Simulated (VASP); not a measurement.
# CaI2 in VASP: notebook

Runs on CaI2. Level: PBEsol+D3(BJ). Tasks: single point, relaxation of the atoms.

Everything below comes from runs of VASP 6.6.1. Logs are shortened: lines on timing, memory, paths and dates and some standing lists are left out, and cuts for length are marked.

### Step 1. The slab as given

The cell holds a slab with vacuum, 3 atoms: a = 4.346 Å, b = 4.346 Å, c = 18.480 Å, α = 90.00°, β = 90.00°, γ = 120.00°.

### Step 2. Single point, PBEsol+D3(BJ)

INCAR

```
ALGO = Normal
EDIFF = 1E-6
ENCUT = 520
GGA = PS
ISIF = 2
ISMEAR = -1
IVDW = 12
LASPH = True
LCHARG = False
LREAL = False
LWAVE = False
NBANDS = 19
NELM = 60
PREC = Accurate
SIGMA = 0.02
```

KPOINTS

```
k-points
0
Gamma
  6 6 1
```

POSCAR

```
CaI2
1.0
    4.3456000000      0.0000000000      0.0000000000
   -2.1728000000      3.7633999947      0.0000000000
    0.0000000000      0.0000000000     18.4800000000
I Ca
2 1
Direct
    0.3333333333      0.6666666667      0.5969605856
    0.6666666667      0.3333333333      0.4030394144
    0.0000000000      0.0000000000      0.5000000000
```

Potentials or basis: VASP PAW PBE potentials, release 64 (I, Ca_sv).

The run is started by

```sh
> cat potpaw_PBE.64/I/POTCAR potpaw_PBE.64/Ca_sv/POTCAR > POTCAR
> mpirun -np 1 vasp_std > vasp.out
```

OUTCAR:

```text
EDIFF = 1E-6
   ENCUT = 520
   GGA = PS
   ISIF = 2
   ISMEAR = -1
   IVDW = 12
   LASPH = True
   LREAL = False
   NELM = 60
   PREC = Accurate
 IVDW          = 12

 ion  position               nearest neighbor table
   1  0.333  0.667  0.597-   3 3.08   3 3.08   3 3.08
   2  0.667  0.333  0.403-   3 3.08   3 3.08   3 3.08
   3  0.000  0.000  0.500-   1 3.08   2 3.08   2 3.08   1 3.08   2 3.08   1 3.08

  LATTYP: Found a hexagonal cell.
 ALAT       =     4.3456000000
 C/A-ratio  =     4.2525773196

  Lattice vectors:

 A1 = (   4.3456000000,   0.0000000000,   0.0000000000)
 A2 = (  -2.1728000000,   3.7633999947,   0.0000000000)
 A3 = (   0.0000000000,   0.0000000000,  18.4800000000)

Analysis of symmetry for initial positions (statically):
=====================================================================
 Subroutine PRICEL returns:
 Original cell was already a primitive cell.

 Routine SETGRP: Setting up the symmetry group for a
 hexagonal supercell.

 Subroutine GETGRP returns: Found 12 space group operations
 (whereof 12 operations were pure point group operations)
 out of a pool of 24 trial point group operations.

The static configuration has the point symmetry D_3d.

Analysis of symmetry for dynamics (positions and initial velocities):
=====================================================================
 Subroutine PRICEL returns:
 Original cell was already a primitive cell.

 Routine SETGRP: Setting up the symmetry group for a
 hexagonal supercell.

 Subroutine GETGRP returns: Found 12 space group operations
 (whereof 12 operations were pure point group operations)
 out of a pool of 24 trial point group operations.

The dynamic configuration has the point symmetry D_3d.

 Subroutine INISYM returns: Found 12 space group operations
 (whereof 12 operations are pure point group operations),
 and found     1 'primitive' translations

----------------------------------------------------------------------------------------

                                     Primitive cell

  volume of cell :     302.2262

  direct lattice vectors                    reciprocal lattice vectors
     4.345600000  0.000000000  0.000000000     0.230117820  0.132858586  0.000000000
[... 65 lines left out ...]
   LNONCOLLINEAR =      F non collinear calculations
   LSORBIT =      F    spin-orbit coupling
   LASPH  =      T    aspherical Exc in radial PAW
   ENCUT  =  520.0 eV  38.22 Ry    6.18 a.u.   8.08  8.08 34.36*2*pi/ulx,y,z
   NELM   =     60;   NELMIN=  2; NELMDL= -5     # of ELM steps
   EDIFF  = 0.1E-05   stopping-criterion for ELM
   LREAL  =      F    real-space projection
   EDIFFG = 0.1E-04   stopping-criterion for IOM
   NSW    =      0    number of steps for IOM
   IBRION =     -1    ionic relax: 0-MD 1-quasi-New 2-CG
   NFREE  =      0    steps in history (QN), initial steepest desc. (CG)
   ISIF   =      2    stress and relaxation
   ISYM   =      2    0-nonsym 1-usesym 2-fastsym
   POTIM  = 0.5000    time-step for ionic-motion
   TEBEG  =    0.0;   TEEND  =   0.0 temperature during run
   PSTRESS=    0.0 pullay stress
   NELECT =      24.0000    total number of electrons
   NUPDOWN=      -1.0000    fix difference up-down
   EMIN   =  10.00;   EMAX   =-10.00  energy-range for DOS
   EFERMI =   0.00;   METHOD = LEGACY
   ISMEAR =    -1;   SIGMA  =   0.02  broadening in eV -4-tet -1-fermi 0-gaus
   EFERMI_NEDOS =   21; number of points for ismear=-14 and -15
   IALGO  =     38    algorithm
   IMIX   =      4    mixing-type and parameters
     AMIX     =   0.40;   BMIX     =  1.00
     AMIX_MAG =   1.60;   BMIX_MAG =  1.00
  volume/ion in A,a.u.               =     100.74       679.84
  Fermi-wavevector in a.u.,A,eV,Ry     =   0.703668  1.329740  6.736909  0.495149
  Thomas-Fermi vector in A             =   1.788701
   LORBIT       =      0    0 simple, 1 ext, 2 COOP (PROOUT), +10 PAW based schemes
   GGA     = PS    functional components
   LHFCALC =     F    Hartree Fock is set to
   AEXX    =    0.0000 exact exchange contribution
   IVDW    =    12    specifies the selected vdW correction
   LEPSILON=     F    determine dielectric tensor
   LRPA    =     F    only Hartree local field effects (RPA)
 non-spin polarized calculation
  energy-cutoff  :      520.00
  volume of cell :      302.23
 maximum number of plane-waves:      8158
   NGX = 17   NGY = 17   NGZ = 69

 number of electron      24.0000000 magnetization

 Free energy of the ion-electron system (eV)
  ---------------------------------------------------
  ext. energy  EPLUGINS =         0.00000000
  ---------------------------------------------------
  free energy    TOTEN  =       -10.47050377 eV

  energy without entropy =      -10.47050377  energy(sigma->0) =      -10.47050377

 E-fermi :  -2.9206     XC(G=0):  -3.5632

 val. band max:       -3.4282110770   @ k =   0.0000   0.0000   0.0000
 cond. band min:       0.1469899009   @ k =   0.5000  -0.0000   0.0000
 fundamental gap:      3.5752009780
 Fermi energy:        -2.9206157132

 k-point     1 :       0.0000    0.0000    0.0000
  band No.  band energies     occupation
      1     -42.7391      2.00000
      2     -23.8660      2.00000
      3     -23.8315      2.00000
      4     -23.8315      2.00000
      5     -14.8322      2.00000
      6     -14.4806      2.00000
[... 131 lines left out ...]
      6     -14.3457      2.00000
[... 11 lines left out ...]
     18       3.5282      0.00000
     19       4.1855      0.00000

------------------------ aborting loop because EDIFF is reached ----------------------------------------

 Edisp (eV)   -0.59574

 E8    (eV) :    -0.4220

  FORCE on cell =-STRESS in cart. coord.  units (eV):
  Direction    XX          YY          ZZ          XY          YZ          ZX
  --------------------------------------------------------------------------------------
  -------------------------------------------------------------------------------------
  Total       0.07216     0.07216     0.03587    -0.00000     0.00000    -0.00000
  in kB       0.38253     0.38253     0.19015    -0.00000     0.00000    -0.00000
  external pressure =        0.32 kB  Pullay stress =        0.00 kB

 VOLUME and BASIS-vectors are now :
 -----------------------------------------------------------------------------
  energy-cutoff  :      520.00
  volume of cell :      302.23
      direct lattice vectors                 reciprocal lattice vectors
     4.345600000  0.000000000  0.000000000     0.230117820  0.132858586  0.000000000
    -2.172800000  3.763399995  0.000000000     0.000000000  0.265717171  0.000000000
     0.000000000  0.000000000 18.480000000     0.000000000  0.000000000  0.054112554

 POSITION                                       TOTAL-FORCE (eV/Angst)
 -----------------------------------------------------------------------------------
     -0.00000      2.50893     11.03183         0.000000     -0.000000      0.016104
      2.17280      1.25447      7.44817        -0.000000      0.000000     -0.016104
      0.00000      0.00000      9.24000        -0.000000      0.000000      0.000000
 -----------------------------------------------------------------------------------
    total drift:                                0.000000     -0.000000      0.000000

  FREE ENERGIE OF THE ION-ELECTRON SYSTEM (eV)
  ---------------------------------------------------
  free  energy   TOTEN  =       -11.0662439701 eV

  energy  without entropy=      -11.0662439701  energy(sigma->0) =      -11.06624397
```

OSZICAR:

```text
N       E                     dE             d eps       ncg     rms          rms(c)
DAV:   1     0.135849192679E+03    0.13585E+03   -0.99010E+03   322   0.930E+02
DAV:   2     0.305533492240E+01   -0.13279E+03   -0.13021E+03   351   0.195E+02
DAV:   3    -0.103534763647E+02   -0.13409E+02   -0.13367E+02   476   0.513E+01
[... 13 lines left out ...]
DAV:  17    -0.104704719778E+02   -0.12247E-04   -0.29958E-07   291   0.246E-03    0.680E-03
DAV:  18    -0.104704991904E+02   -0.27213E-04   -0.21996E-06   306   0.470E-03    0.383E-03
DAV:  19    -0.104705015741E+02   -0.23837E-05   -0.81862E-08   340   0.115E-03    0.114E-03
DAV:  20    -0.104705034324E+02   -0.18582E-05   -0.87541E-08   291   0.856E-04    0.944E-05
DAV:  21    -0.104705037689E+02   -0.33653E-06   -0.14780E-08   284   0.320E-04
   1 F= -.11066244E+02 E0= -.11066244E+02  d E =-.556992E-12
```

Wall time 27 s (1 thread of Intel Xeon 6975P-C (Granite Rapids), shared host); peak memory 0.39 GiB.

Results:

```
Free energy                : -11.0662 eV
Largest force              : 0.016 eV/Å
Band gap on the k mesh     : 3.58 eV, indirect (least direct gap 4.30 eV)
Dispersion energy per atom : -0.199 eV
```

Forces on the atoms (eV/Å):
```
I    0.000  0.000  0.016
I    0.000  0.000 -0.016
Ca   0.000  0.000  0.000
```

Caveat: the PAW data sets were made with another functional, which shifts forces and pressure a little; spin-orbit coupling is left out, which moves the levels of the heavy elements. As with any semilocal functional, this PBEsol gap is likely too small.

### Step 3. Relaxation of the atoms, PBEsol+D3(BJ)

INCAR

```
PREC = Accurate
ENCUT = 520
EDIFF = 1E-6
ISMEAR = -1
SIGMA = 0.02
LREAL = False
LASPH = True
NELM = 100
ALGO = Normal
ISIF = 2
LWAVE = False
LCHARG = False
GGA = PS
IVDW = 12
IBRION = 2
NSW = 65
EDIFFG = -0.03
```

KPOINTS

```
Automatic mesh
0
Gamma
  6 6 1
```

POSCAR

```
CaI2
1.0
    4.3456000000      0.0000000000      0.0000000000
   -2.1728000000      3.7633999947      0.0000000000
    0.0000000000      0.0000000000     18.4800000000
I Ca
2 1
Direct
    0.3333333330      0.6666666670      0.5941558440
    0.6666666670      0.3333333330      0.4058441560
    0.0000000000      0.0000000000      0.5000000000
```

Potentials or basis: VASP PAW PBE potentials, release 64 (I, Ca_sv).

The run is started by

```sh
> cat potpaw_PBE.64/I/POTCAR potpaw_PBE.64/Ca_sv/POTCAR > POTCAR
> mpirun -np 1 vasp_std > vasp.out
```

Wall time 57 s (1 thread of Intel Xeon 6975P-C (Granite Rapids), shared host); peak memory 0.41 GiB.

The run converged. Its results:

```yaml
Free_energy: -11.0663 eV
Energy_gained_by_relaxing: 4.2 meV/atom
Ionic_steps: 4
Band_gap_on_the_k_mesh: 3.57 eV, indirect (least direct gap 4.29 eV)
Dispersion_energy_per_atom: -0.198 eV
```

Step by step:
| step | energy change (eV) | largest force (eV/Å) | pressure (GPa) |
| --- | --- | --- | --- |
| 1 | 0.0000 | 0.2262 | 0.32 |
| 2 | -0.0044 | 0.1808 | 0.26 |
| 3 | -0.0119 | 0.0485 | 0.08 |
| 4 | -0.0125 | 0.0011 | 0.01 |

Final structure:
```
CELL_PARAMETERS angstrom
4.34560 0.00000 0.00000
-2.17280 3.76340 0.00000
0.00000 0.00000 18.48000
ATOMIC_POSITIONS crystal
I 0.33333 0.66667 0.59717
I 0.66667 0.33333 0.40283
Ca 0.00000 0.00000 0.50000
```

Levels at points of the mesh, in eV from the valence-band top:
```
           k point  band 9  band 10  band 11  band 12  band 13  band 14  band 15  band 16
(0.00, 0.00, 0.00)   -0.68    -0.61     0.00     0.00     4.48     4.57     4.57     4.82
(0.50, 0.00, 0.00)   -0.98    -0.98    -0.80    -0.72     3.57     5.59     5.73     5.74
```

Caveat: the PAW data sets were made with another functional, which shifts forces and pressure a little; spin-orbit coupling is left out, which moves the levels of the heavy elements. A hybrid or GW would open this gap; PBEsol tends to underestimate it.
